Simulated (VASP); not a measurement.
Shape and ions are relaxed at each volume.

Energy against volume of Te (trig). The numbers are results of vdW-DF2, VASP's PBE PAW potentials (set 64) (plane waves; VASP), not measurements.

```
V (Å³/atom)  E (eV/atom)
-----------  -----------
38.576          -0.99424
39.807          -1.00037
41.039          -1.00221
42.270          -1.00076
43.501          -0.99677
```

Fit a third-order Birch-Murnaghan equation of state.

- volume per atom = 41.06 Å³/atom
- bulk modulus = 14.2 GPa
- pressure derivative of the bulk modulus = 7.72

Measured: bulk modulus 19.0 GPa (computed value off by -25.1 %), as given by Seho Yi et al., Inorganic Chemistry (2018), arXiv:1712.00894. The calculation is for a static lattice, while the measured bulk modulus holds thermal and zero-point effects, which are part of the difference.

The compound is Te in the trig structure. It was relaxed first, which changed the volume by +21 %.
